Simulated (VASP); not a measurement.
# ZrTiO4 (P2_12_12) in VASP: single point with r2SCAN

Aim: the single point of ZrTiO4 with r2SCAN.

Everything below comes from runs of VASP 6.6.1. Logs are shortened: lines on timing, memory, paths and dates and some standing lists are left out, and cuts for length are marked.

**1. The cell of the first run**

The structure is orthorhombic, space group P2_12_12 (No. 18). Conventional cell: a = 4.743 Å, b = 5.104 Å, c = 5.651 Å, α = 90.00°, β = 90.00°, γ = 90.00°. Zr (site symmetry 2) has 6 O at 2.03 to 2.21 Å within 2.7 Å. Ti (site symmetry 2) has 6 O at 1.90 to 2.06 Å within 2.5 Å. O (site symmetry 1) has 2 Ti at 1.90 to 2.02 Å and 1 Zr at 2.21 Å within 2.5 Å. O (site symmetry 1) has 2 Zr at 2.03 to 2.06 Å and 1 Ti at 2.06 Å and 2 O at 2.63 to 2.64 Å within 2.7 Å.

**2. Single point, r2SCAN**

File POSCAR:

```
ZrTiO4
1.0
    4.7427433700      0.0000000000      0.0000000000
    0.0000000000      5.1038004700      0.0000000000
    0.0000000000      0.0000000000      5.6507323300
Zr Ti O
2 2 8
Direct
    0.0000000000      0.5000000000      0.4220322200
    0.5000000000      0.0000000000      0.5779677800
    0.0000000000      0.0000000000      0.0710742700
    0.5000000000      0.5000000000      0.9289257300
    0.7367148500      0.1768898600      0.8751742400
    0.7632851500      0.6768898600      0.1248257600
    0.2367148500      0.3231101400      0.1248257600
    0.2632851500      0.8231101400      0.8751742400
    0.2832028700      0.3398125300      0.6487113900
    0.2167971300      0.8398125300      0.3512886100
    0.7832028700      0.1601874700      0.3512886100
    0.7167971300      0.6601874700      0.6487113900
```

File INCAR.step1:

```
SYSTEM = ZrTiO4
ALGO = Normal
EDIFF = 1E-4
ENCUT = 520
GGA = PE
ISMEAR = 0
LASPH = .True.
LCHARG = .False.
LREAL = .False.
LUSENCCL = .False.
LWAVE = .True.
NBANDS = 60
NELM = 60
PREC = Accurate
SIGMA = 0.01
```

File INCAR.step2:

```
SYSTEM = ZrTiO4
ALGO = Normal
EDIFF = 1E-6
ENCUT = 520
ISIF = 2
ISMEAR = 0
ISTART = 1
LASPH = .True.
LCHARG = .False.
LMIXTAU = .True.
LREAL = .False.
LUSENCCL = .False.
LWAVE = .False.
METAGGA = R2SCAN
NBANDS = 60
NELM = 60
PREC = Accurate
SIGMA = 0.01
```

File KPOINTS:

```
k-points
0
Gamma
  2 2 2
  0 0 0
```

Potentials or basis: VASP PAW PBE potentials, release 64 (Zr_sv, Ti_sv, O).

Command:

```
> cat potpaw_PBE.64/Zr_sv/POTCAR potpaw_PBE.64/Ti_sv/POTCAR potpaw_PBE.64/O/POTCAR > POTCAR
> cp INCAR.step1 INCAR
> mpirun -np 1 vasp_std > vasp.out
> cp INCAR.step2 INCAR
> mpirun -np 1 vasp_std > vasp.out
```

OUTCAR:

```text
SYSTEM = ZrTiO4
   EDIFF = 1E-6
   ENCUT = 520
   ISIF = 2
   ISMEAR = 0
   ISTART = 1
   LASPH = .True.
   LREAL = .False.
   METAGGA = R2SCAN
   NELM = 60
   PREC = Accurate

 ion  position               nearest neighbor table
   1  0.000  0.500  0.422-   9 2.03  12 2.03  11 2.06  10 2.06   6 2.21   7 2.21   3 3.23   3 3.23
                             2 3.59   2 3.59   2 3.59   2 3.59
   2  0.500  0.000  0.578-  10 2.03  11 2.03   9 2.06  12 2.06   5 2.21   8 2.21   4 3.23   4 3.23
                             1 3.59   1 3.59   1 3.59   1 3.59
   3  0.000  0.000  0.071-   5 1.90   8 1.90   7 2.02   6 2.02  10 2.06  11 2.06   1 3.23   1 3.23

   4  0.500  0.500  0.929-   6 1.90   7 1.90   5 2.02   8 2.02   9 2.06  12 2.06   2 3.23   2 3.23

   5  0.737  0.177  0.875-   3 1.90   4 2.02   2 2.21
   6  0.763  0.677  0.125-   4 1.90   3 2.02   1 2.21
   7  0.237  0.323  0.125-   4 1.90   3 2.02   1 2.21
   8  0.263  0.823  0.875-   3 1.90   4 2.02   2 2.21
   9  0.283  0.340  0.649-   1 2.03   2 2.06   4 2.06
  10  0.217  0.840  0.351-   2 2.03   1 2.06   3 2.06
  11  0.783  0.160  0.351-   2 2.03   1 2.06   3 2.06
  12  0.717  0.660  0.649-   1 2.03   2 2.06   4 2.06

  LATTYP: Found a simple orthorhombic cell.
 ALAT       =     4.7427433700
 B/A-ratio  =     1.0761283232
 C/A-ratio  =     1.1914480479

  Lattice vectors:

 A1 = (   4.7427433700,   0.0000000000,   0.0000000000)
 A2 = (   0.0000000000,   5.1038004700,   0.0000000000)
 A3 = (   0.0000000000,   0.0000000000,   5.6507323300)

Analysis of symmetry for initial positions (statically):
=====================================================================
 Subroutine PRICEL returns:
 Original cell was already a primitive cell.

 Routine SETGRP: Setting up the symmetry group for a
 simple orthorhombic supercell.

 Subroutine GETGRP returns: Found  4 space group operations
 (whereof  2 operations were pure point group operations)
 out of a pool of  8 trial point group operations.

The static configuration has the point symmetry C_2 .
 The point group associated with its full space group is D_2 .

Analysis of symmetry for dynamics (positions and initial velocities):
=====================================================================
 Subroutine PRICEL returns:
 Original cell was already a primitive cell.

 Routine SETGRP: Setting up the symmetry group for a
 simple orthorhombic supercell.

 Subroutine GETGRP returns: Found  4 space group operations
 (whereof  2 operations were pure point group operations)
 out of a pool of  8 trial point group operations.

The dynamic configuration has the point symmetry C_2 .
 The point group associated with its full space group is D_2 .

 Subroutine INISYM returns: Found  4 space group operations
 (whereof  2 operations are pure point group operations),
 and found     1 'primitive' translations

----------------------------------------------------------------------------------------

                                     Primitive cell

  volume of cell :     136.7817

  direct lattice vectors                    reciprocal lattice vectors
     4.742743370  0.000000000  0.000000000     0.210848431  0.000000000  0.000000000
     0.000000000  5.103800470  0.000000000     0.000000000  0.195932424  0.000000000
     0.000000000  0.000000000  5.650732330     0.000000000  0.000000000  0.176968213

  length of vectors
     4.742743370  5.103800470  5.650732330     0.210848431  0.195932424  0.176968213

  position of ions in fractional coordinates (direct lattice)
     0.000000000  0.500000000  0.422032220
     0.500000000  0.000000000  0.577967780
     0.000000000  0.000000000  0.071074270
     0.500000000  0.500000000  0.928925730
     0.736714850  0.176889860  0.875174240
     0.763285150  0.676889860  0.124825760
     0.236714850  0.323110140  0.124825760
     0.263285150  0.823110140  0.875174240
     0.283202870  0.339812530  0.648711390
     0.216797130  0.839812530  0.351288610
     0.783202870  0.160187470  0.351288610
     0.716797130  0.660187470  0.648711390

  ion indices of the primitive-cell ions
   primitive index   ion index
                 1           1
                 2           2
                 3           3
                 4           4
                 5           5
                 6           6
                 7           7
                 8           8
                 9           9
                10          10
                11          11
                12          12

----------------------------------------------------------------------------------------

 KPOINTS: k-points

Automatic generation of k-mesh.
 Grid dimensions read from file:
 generate k-points for:    2    2    2

 Generating k-lattice:

  Cartesian coordinates                     Fractional coordinates (reciprocal lattice)
     0.105424216  0.000000000  0.000000000     0.500000000  0.000000000  0.000000000
     0.000000000  0.097966212  0.000000000     0.000000000  0.500000000  0.000000000
     0.000000000  0.000000000  0.088484106     0.000000000  0.000000000  0.500000000

  Length of vectors
     0.105424216  0.097966212  0.088484106

  Shift w.r.t. Gamma in fractional coordinates (k-lattice)
     0.000000000  0.000000000  0.000000000

 Subroutine IBZKPT returns following result:
 ===========================================

 Found      8 irreducible k-points:

 Following reciprocal coordinates:
            Coordinates               Weight
  0.000000  0.000000  0.000000      1.000000
  0.500000  0.000000  0.000000      1.000000
  0.000000  0.500000  0.000000      1.000000
  0.500000  0.500000  0.000000      1.000000
  0.000000  0.000000  0.500000      1.000000
  0.500000  0.000000  0.500000      1.000000
  0.000000  0.500000  0.500000      1.000000
  0.500000  0.500000  0.500000      1.000000
   k-points           NKPTS =      8   k-points in BZ     NKDIM =      8   number of bands    NBANDS=     60
   number of dos      NEDOS =    301   number of ions     NIONS =     12
   total plane-waves  NPLWV =  60480
   dimension x,y,z NGX =    36 NGY =   40 NGZ =   42
   dimension x,y,z NGXF=    72 NGYF=   80 NGZF=   84
   ions per type =               2   2   8
   NGX,Y,Z   is equivalent  to a cutoff of  12.62, 13.03, 12.36 a.u.
   NGXF,Y,Z  is equivalent  to a cutoff of  25.24, 26.06, 24.71 a.u.
 SYSTEM =  ZrTiO4
   PREC   = accura    normal or accurate (medium, high low for compatibility)
   ISTART =      1    job   : 0-new  1-cont  2-samecut
   ICHARG =      0    charge: 1-file 2-atom 10-const
   ISPIN  =      1    spin polarized calculation?
   LNONCOLLINEAR =      F non collinear calculations
   LSORBIT =      F    spin-orbit coupling
   LASPH  =      T    aspherical Exc in radial PAW
   ENCUT  =  520.0 eV  38.22 Ry    6.18 a.u.   8.82  9.49 10.51*2*pi/ulx,y,z
   NELM   =     60;   NELMIN=  2; NELMDL=  0     # of ELM steps
   EDIFF  = 0.1E-05   stopping-criterion for ELM
   LREAL  =      F    real-space projection
   EDIFFG = 0.1E-04   stopping-criterion for IOM
   NSW    =      0    number of steps for IOM
   IBRION =     -1    ionic relax: 0-MD 1-quasi-New 2-CG
   NFREE  =      0    steps in history (QN), initial steepest desc. (CG)
   ISIF   =      2    stress and relaxation
   ISYM   =      2    0-nonsym 1-usesym 2-fastsym
   POTIM  = 0.5000    time-step for ionic-motion
   TEBEG  =    0.0;   TEEND  =   0.0 temperature during run
   PSTRESS=    0.0 pullay stress
   NELECT =      96.0000    total number of electrons
   NUPDOWN=      -1.0000    fix difference up-down
   EMIN   =  10.00;   EMAX   =-10.00  energy-range for DOS
   EFERMI =   0.00;   METHOD = LEGACY
   ISMEAR =     0;   SIGMA  =   0.01  broadening in eV -4-tet -1-fermi 0-gaus
   EFERMI_NEDOS =   21; number of points for ismear=-14 and -15
   IALGO  =     38    algorithm
   IMIX   =      4    mixing-type and parameters
     AMIX     =   0.40;   BMIX     =  1.00
     AMIX_MAG =   1.60;   BMIX_MAG =  1.00
  volume/ion in A,a.u.               =      11.40        76.92
  Fermi-wavevector in a.u.,A,eV,Ry     =   1.454865  2.749295 28.798511  2.116631
  Thomas-Fermi vector in A             =   2.571966
   LORBIT       =      0    0 simple, 1 ext, 2 COOP (PROOUT), +10 PAW based schemes
   METAGGA = R2SCAN    functional components
   LHFCALC =     F    Hartree Fock is set to
   AEXX    =    0.0000 exact exchange contribution
   IVDW    =     0    specifies the selected vdW correction
   LEPSILON=     F    determine dielectric tensor
   LRPA    =     F    only Hartree local field effects (RPA)
 non-spin polarized calculation
 Gauss-broadening in eV      SIGMA  =   0.01
  energy-cutoff  :      520.00
  volume of cell :      136.78
 maximum number of plane-waves:      3708
 NGX is ok and might be reduce to    36
   NGX = 17   NGY = 19   NGZ = 21

 number of electron      96.0000040 magnetization

 Free energy of the ion-electron system (eV)
  ---------------------------------------------------
  ext. energy  EPLUGINS =         0.00000000
  ---------------------------------------------------
  free energy    TOTEN  =      -161.20931047 eV

  energy without entropy =     -161.20931047  energy(sigma->0) =     -161.20931047

 E-fermi :   4.4998     XC(G=0): -11.9298

 val. band max:        4.3979348573   @ k =   0.0000   0.0000   0.0000
 cond. band min:       7.5384434262   @ k =   0.0000   0.0000   0.0000
 fundamental gap:      3.1405085689
 Fermi energy:         4.4997765677

 k-point     1 :       0.0000    0.0000    0.0000
  band No.  band energies     occupation
      1     -54.2529      2.00000
      2     -54.2440      2.00000
      3     -44.3340      2.00000
      4     -44.2968      2.00000
      5     -29.5024      2.00000
      6     -29.4684      2.00000
[... 52 lines left out ...]
     59      10.4853      0.00000
     60      10.6968      0.00000

 k-point     2 :       0.5000    0.0000    0.0000
  band No.  band energies     occupation
      1     -54.2485      2.00000
      2     -54.2485      2.00000
      3     -44.3152      2.00000
      4     -44.3152      2.00000
      5     -29.4757      2.00000
      6     -29.4757      2.00000
[... 52 lines left out ...]
     59      10.6056      0.00000
     60      10.6057      0.00000

 k-point     3 :       0.0000    0.5000    0.0000
  band No.  band energies     occupation
      1     -54.2485      2.00000
      2     -54.2485      2.00000
      3     -44.3154      2.00000
      4     -44.3154      2.00000
      5     -29.4803      2.00000
      6     -29.4803      2.00000
[... 52 lines left out ...]
     59      10.4264      0.00000
     60      10.4264      0.00000

 k-point     4 :       0.5000    0.5000    0.0000
  band No.  band energies     occupation
      1     -54.2484      2.00000
      2     -54.2484      2.00000
      3     -44.3152      2.00000
      4     -44.3152      2.00000
      5     -29.4833      2.00000
      6     -29.4833      2.00000
[... 52 lines left out ...]
     59      10.6807      0.00000
     60      10.6824      0.00000

 k-point     5 :       0.0000    0.0000    0.5000
  band No.  band energies     occupation
      1     -54.2529      2.00000
      2     -54.2440      2.00000
      3     -44.3341      2.00000
      4     -44.2967      2.00000
      5     -29.5020      2.00000
      6     -29.4670      2.00000
[... 52 lines left out ...]
     59      10.4486      0.00000
     60      10.9856      0.00000

 k-point     6 :       0.5000    0.0000    0.5000
  band No.  band energies     occupation
      1     -54.2485      2.00000
      2     -54.2485      2.00000
      3     -44.3152      2.00000
      4     -44.3152      2.00000
      5     -29.4762      2.00000
      6     -29.4762      2.00000
[... 52 lines left out ...]
     59      10.5106      0.00000
     60      10.5106      0.00000

 k-point     7 :       0.0000    0.5000    0.5000
  band No.  band energies     occupation
      1     -54.2485      2.00000
      2     -54.2485      2.00000
      3     -44.3154      2.00000
      4     -44.3154      2.00000
      5     -29.4795      2.00000
      6     -29.4795      2.00000
[... 52 lines left out ...]
     59      10.5955      0.00000
     60      10.5955      0.00000

 k-point     8 :       0.5000    0.5000    0.5000
  band No.  band energies     occupation
      1     -54.2484      2.00000
      2     -54.2484      2.00000
      3     -44.3152      2.00000
      4     -44.3152      2.00000
      5     -29.4840      2.00000
      6     -29.4840      2.00000
[... 52 lines left out ...]
     59      10.4942      0.00000
     60      10.4942      0.00000

------------------------ aborting loop because EDIFF is reached ----------------------------------------

  FORCE on cell =-STRESS in cart. coord.  units (eV):
  Direction    XX          YY          ZZ          XY          YZ          ZX
  --------------------------------------------------------------------------------------
  -------------------------------------------------------------------------------------
  Total        0.0764441      0.1603426      0.3690267      0.0000000      0.0000000      0.0000000
  in kB        0.8954194      1.8781545      4.3225529      0.0000000      0.0000000      0.0000000
  external PRESSURE =       2.3653756 kB  Pullay stress =       0.0000000 kB

 VOLUME and BASIS-vectors are now :
 -----------------------------------------------------------------------------
  energy-cutoff  :      520.00
  volume of cell :      136.78
      direct lattice vectors                 reciprocal lattice vectors
     4.742743370  0.000000000  0.000000000     0.210848431  0.000000000  0.000000000
     0.000000000  5.103800470  0.000000000     0.000000000  0.195932424  0.000000000
     0.000000000  0.000000000  5.650732330     0.000000000  0.000000000  0.176968213

 POSITION                                       TOTAL-FORCE (eV/Angst)
 -----------------------------------------------------------------------------------
      0.00000      2.55190      2.38479         0.000000      0.000000      0.032522
      2.37137      0.00000      3.26594         0.000000      0.000000     -0.032522
      0.00000      0.00000      0.40162         0.000000      0.000000     -0.050486
      2.37137      2.55190      5.24911         0.000000      0.000000      0.050486
      3.49405      0.90281      4.94538         0.020879     -0.008931     -0.002094
      3.62007      3.45471      0.70536        -0.020879     -0.008931      0.002094
      1.12268      1.64909      0.70536         0.020879      0.008931      0.002094
      1.24869      4.20099      4.94538        -0.020879      0.008931     -0.002094
      1.34316      1.73434      3.66569         0.009076     -0.008007     -0.006058
      1.02821      4.28624      1.98504        -0.009076     -0.008007      0.006058
      3.71453      0.81756      1.98504         0.009076      0.008007      0.006058
      3.39958      3.36947      3.66569        -0.009076      0.008007     -0.006058
 -----------------------------------------------------------------------------------
    total drift:                                0.000000     -0.000000     -0.000000

  FREE ENERGIE OF THE ION-ELECTRON SYSTEM (eV)
  ---------------------------------------------------
  free  energy   TOTEN  =      -161.2093104682 eV

  energy  without entropy=     -161.2093104682  energy(sigma->0) =     -161.20931047
```

Run time: 2.3 min. Hardware: 1 × NVIDIA H100 80GB with 1 thread of AMD EPYC 7R13 (Zen 3), shared host; peak memory 1.3 GiB.

What came out:

| Quantity | Value |
| --- | --- |
| Free energy | -161.2093 eV |
| Pressure | 0.2 GPa |
| Largest force | 0.050 eV/Å |
| Band gap on the k mesh | 3.14 eV, direct |

Forces on the atoms (eV/Å):
```
Zr   0.000  0.000  0.033
Zr   0.000  0.000 -0.033
Ti   0.000  0.000 -0.050
Ti   0.000  0.000  0.050
O    0.021 -0.009 -0.002
O   -0.021 -0.009  0.002
O    0.021  0.009  0.002
O   -0.021  0.009 -0.002
O    0.009 -0.008 -0.006
O   -0.009 -0.008  0.006
O    0.009  0.008  0.006
O   -0.009  0.008 -0.006
```

Levels at points of the mesh, in eV from the valence-band top:
```csv
k point,band 45,band 46,band 47,band 48,band 49,band 50,band 51,band 52
"(0.00, 0.00, 0.00)",-0.48,-0.32,-0.07,0.00,3.14,3.42,3.49,3.96
"(0.50, 0.00, 0.00)",-0.34,-0.34,-0.23,-0.23,3.52,3.52,4.04,4.04
"(0.00, 0.50, 0.00)",-0.40,-0.40,-0.14,-0.14,3.23,3.23,4.06,4.06
"(0.50, 0.50, 0.00)",-0.38,-0.38,-0.35,-0.35,3.61,3.61,3.72,3.72
"(0.00, 0.00, 0.50)",-0.94,-0.84,-0.15,-0.06,3.21,3.60,3.74,3.97
"(0.50, 0.00, 0.50)",-0.54,-0.54,-0.31,-0.31,3.42,3.42,3.80,3.80
"(0.00, 0.50, 0.50)",-0.45,-0.45,-0.28,-0.28,3.34,3.34,4.02,4.02
"(0.50, 0.50, 0.50)",-0.75,-0.75,-0.72,-0.72,3.59,3.59,3.66,3.66
```

Caveat: the k points lie up to 0.66 Å⁻¹ apart; the PAW data sets were made with another functional, which shifts forces and pressure a little.
